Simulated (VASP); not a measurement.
# HfOs in VASP: a series of runs, part 2 of 2

VASP 6.6.1. Earlier steps stand in the parts before.

## (4) Electric field gradients, PBEsol (16.65 Å³/atom)

This run uses another cell than the first one, of 16.65 Å³/atom.

Contents of INCAR:

```
SYSTEM = HfOs
ALGO     = Normal         ! electronic algorithm
EDIFF    = 1E-8           ! SCF threshold, eV
ENCUT    = 520            ! plane-wave cutoff, eV
GGA      = PS             ! functional
ISIF     = 2              ! what is computed and relaxed
ISMEAR   = -1             ! smearing method
LASPH    = .True.         ! aspherical terms in the spheres
LCHARG   = .False.        ! write CHGCAR
LEFG     = .True.       
LREAL    = .False.        ! projectors in reciprocal space
LWAVE    = .False.        ! write WAVECAR
NBANDS   = 16             ! bands
NELM     = 60             ! most SCF steps
PREC     = Accurate       ! precision mode
SIGMA    = 0.05           ! smearing width, eV
```

Contents of KPOINTS:

```
k-points
0
Gamma
  10 10 10
  0 0 0
```

Contents of POSCAR:

```
HfOs
1.0
    3.2172610900      0.0000000000      0.0000000000
    0.0000000000      3.2172610900      0.0000000000
    0.0000000000      0.0000000000      3.2172610900
Hf Os
1 1
Direct
    0.0000000000      0.0000000000      0.0000000000
    0.5000000000      0.5000000000      0.5000000000
```

Potentials or basis: VASP PAW PBE potentials, release 64 (Hf_pv, Os).

Command:

```sh
> cat potpaw_PBE.64/Hf_pv/POTCAR potpaw_PBE.64/Os/POTCAR > POTCAR
> mpirun -np 1 vasp_std > vasp.out
```

OUTCAR:

```text
SYSTEM = HfOs
   EDIFF = 1E-8
   ENCUT = 520
   GGA = PS
   ISIF = 2
   ISMEAR = -1
   LASPH = .True.
   LREAL = .False.
   NELM = 60
   PREC = Accurate

 ion  position               nearest neighbor table
   1  0.000  0.000  0.000-   2 2.79   2 2.79   2 2.79   2 2.79   2 2.79   2 2.79   2 2.79   2 2.79

   2  0.500  0.500  0.500-   1 2.79   1 2.79   1 2.79   1 2.79   1 2.79   1 2.79   1 2.79   1 2.79

  LATTYP: Found a simple cubic cell.
 ALAT       =     3.2172610900

  Lattice vectors:

 A1 = (   3.2172610900,   0.0000000000,   0.0000000000)
 A2 = (   0.0000000000,   3.2172610900,   0.0000000000)
 A3 = (   0.0000000000,   0.0000000000,   3.2172610900)

Analysis of symmetry for initial positions (statically):
=====================================================================
 Subroutine PRICEL returns:
 Original cell was already a primitive cell.

 Routine SETGRP: Setting up the symmetry group for a
 simple cubic supercell.

 Subroutine GETGRP returns: Found 48 space group operations
[... 645 lines left out ...]
     3.217261090  0.000000000  0.000000000     0.310823390  0.000000000  0.000000000
     0.000000000  3.217261090  0.000000000     0.000000000  0.310823390  0.000000000
     0.000000000  0.000000000  3.217261090     0.000000000  0.000000000  0.310823390

 POSITION                                       TOTAL-FORCE (eV/Angst)
 -----------------------------------------------------------------------------------
      0.00000      0.00000      0.00000         0.000000      0.000000      0.000000
      1.60863      1.60863      1.60863         0.000000      0.000000      0.000000
 -----------------------------------------------------------------------------------
    total drift:                                0.000000      0.000000     -0.000000

  FREE ENERGIE OF THE ION-ELECTRON SYSTEM (eV)
  ---------------------------------------------------
  free  energy   TOTEN  =       -24.1452260376 eV

  energy  without entropy=      -24.1420701511  energy(sigma->0) =      -24.14364809

 Electric field gradients (V/A^2)
---------------------------------------------------------------------
 ion       V_xx      V_yy      V_zz      V_xy      V_xz      V_yz
---------------------------------------------------------------------
   1      -0.000    -0.000     0.000    -0.000    -0.000    -0.000
   2      -0.000    -0.000    -0.000     0.000     0.000    -0.000
---------------------------------------------------------------------

 Electric field gradients after diagonalization (V/A^2)
 (convention: |V_zz| > |V_xx| > |V_yy|)
----------------------------------------------------------------------
 ion       V_xx      V_yy      V_zz     asymmetry (V_yy - V_xx)/ V_zz
----------------------------------------------------------------------
   1      -0.000    -0.000     0.000       0.522
   2      -0.000    -0.000    -0.000      -0.114
----------------------------------------------------------------------

           NMR quadrupolar parameters

 Cq : quadrupolar parameter    Cq=e*Q*V_zz/h
 eta: asymmetry parameters     (V_yy - V_xx)/ V_zz
 Q  : nuclear electric quadrupole moment in mb (millibarn)
----------------------------------------------------------------------
 ion       Cq(MHz)       eta       Q (mb)
----------------------------------------------------------------------
   1       0.000       0.522       1.000
   2      -0.000      -0.114       1.000
----------------------------------------------------------------------
```

stdout:

```text
POSCAR found type information on POSCAR HfOs
 POSCAR found :  2 types and       2 ions
 scaLAPACK will be used
 -----------------------------------------------------------------------------
|                                                                             |
|                                                                             |
|     You enforced a specific xc type in the INCAR file but a different       |
|     I HOPE YOU KNOW WHAT YOU ARE DOING!                                     |
|                                                                             |
 -----------------------------------------------------------------------------

 LDA part: xc-table for (Slater+PW92), standard interpolation
 POSCAR, INCAR and KPOINTS ok, starting setup
 FFT: planning ... GRIDC
 FFT: planning ... GRID_SOFT
 FFT: planning ... GRID
 WAVECAR not read
 entering main loop
ion   1

ion   2
```

It took 9.6 s on 1 thread of Intel Xeon 6975P-C (Granite Rapids), shared host; peak memory 0.16 GiB.

Results:

| Item | Value |
| --- | --- |
| Free energy | -24.1452 eV |
| Pressure | 0.2 GPa |
| Band gap on the k mesh | zero (bands 9 and 10 overlap by 1.39 eV) |
| Largest electric field gradient by atom | zero within the noise of the run |

Levels at points of the mesh, in eV from the Fermi level:
```
           k point  band 7  band 8  band 9  band 10  band 11  band 12
(0.00, 0.00, 0.00)   -1.67   -1.67   -1.67     2.50     2.50     6.17
(0.50, 0.00, 0.00)   -1.86   -1.86   -1.06    -0.74     1.05     1.32
(0.50, 0.50, 0.00)   -3.50    0.48    0.66     0.87     0.87     3.31
(0.50, 0.50, 0.50)   -2.16   -2.16   -2.16     0.59     0.59     4.27
```

Caveat: the PAW data sets were made with another functional, which shifts forces and pressure a little; spin-orbit coupling is left out, which moves the levels of the heavy elements.
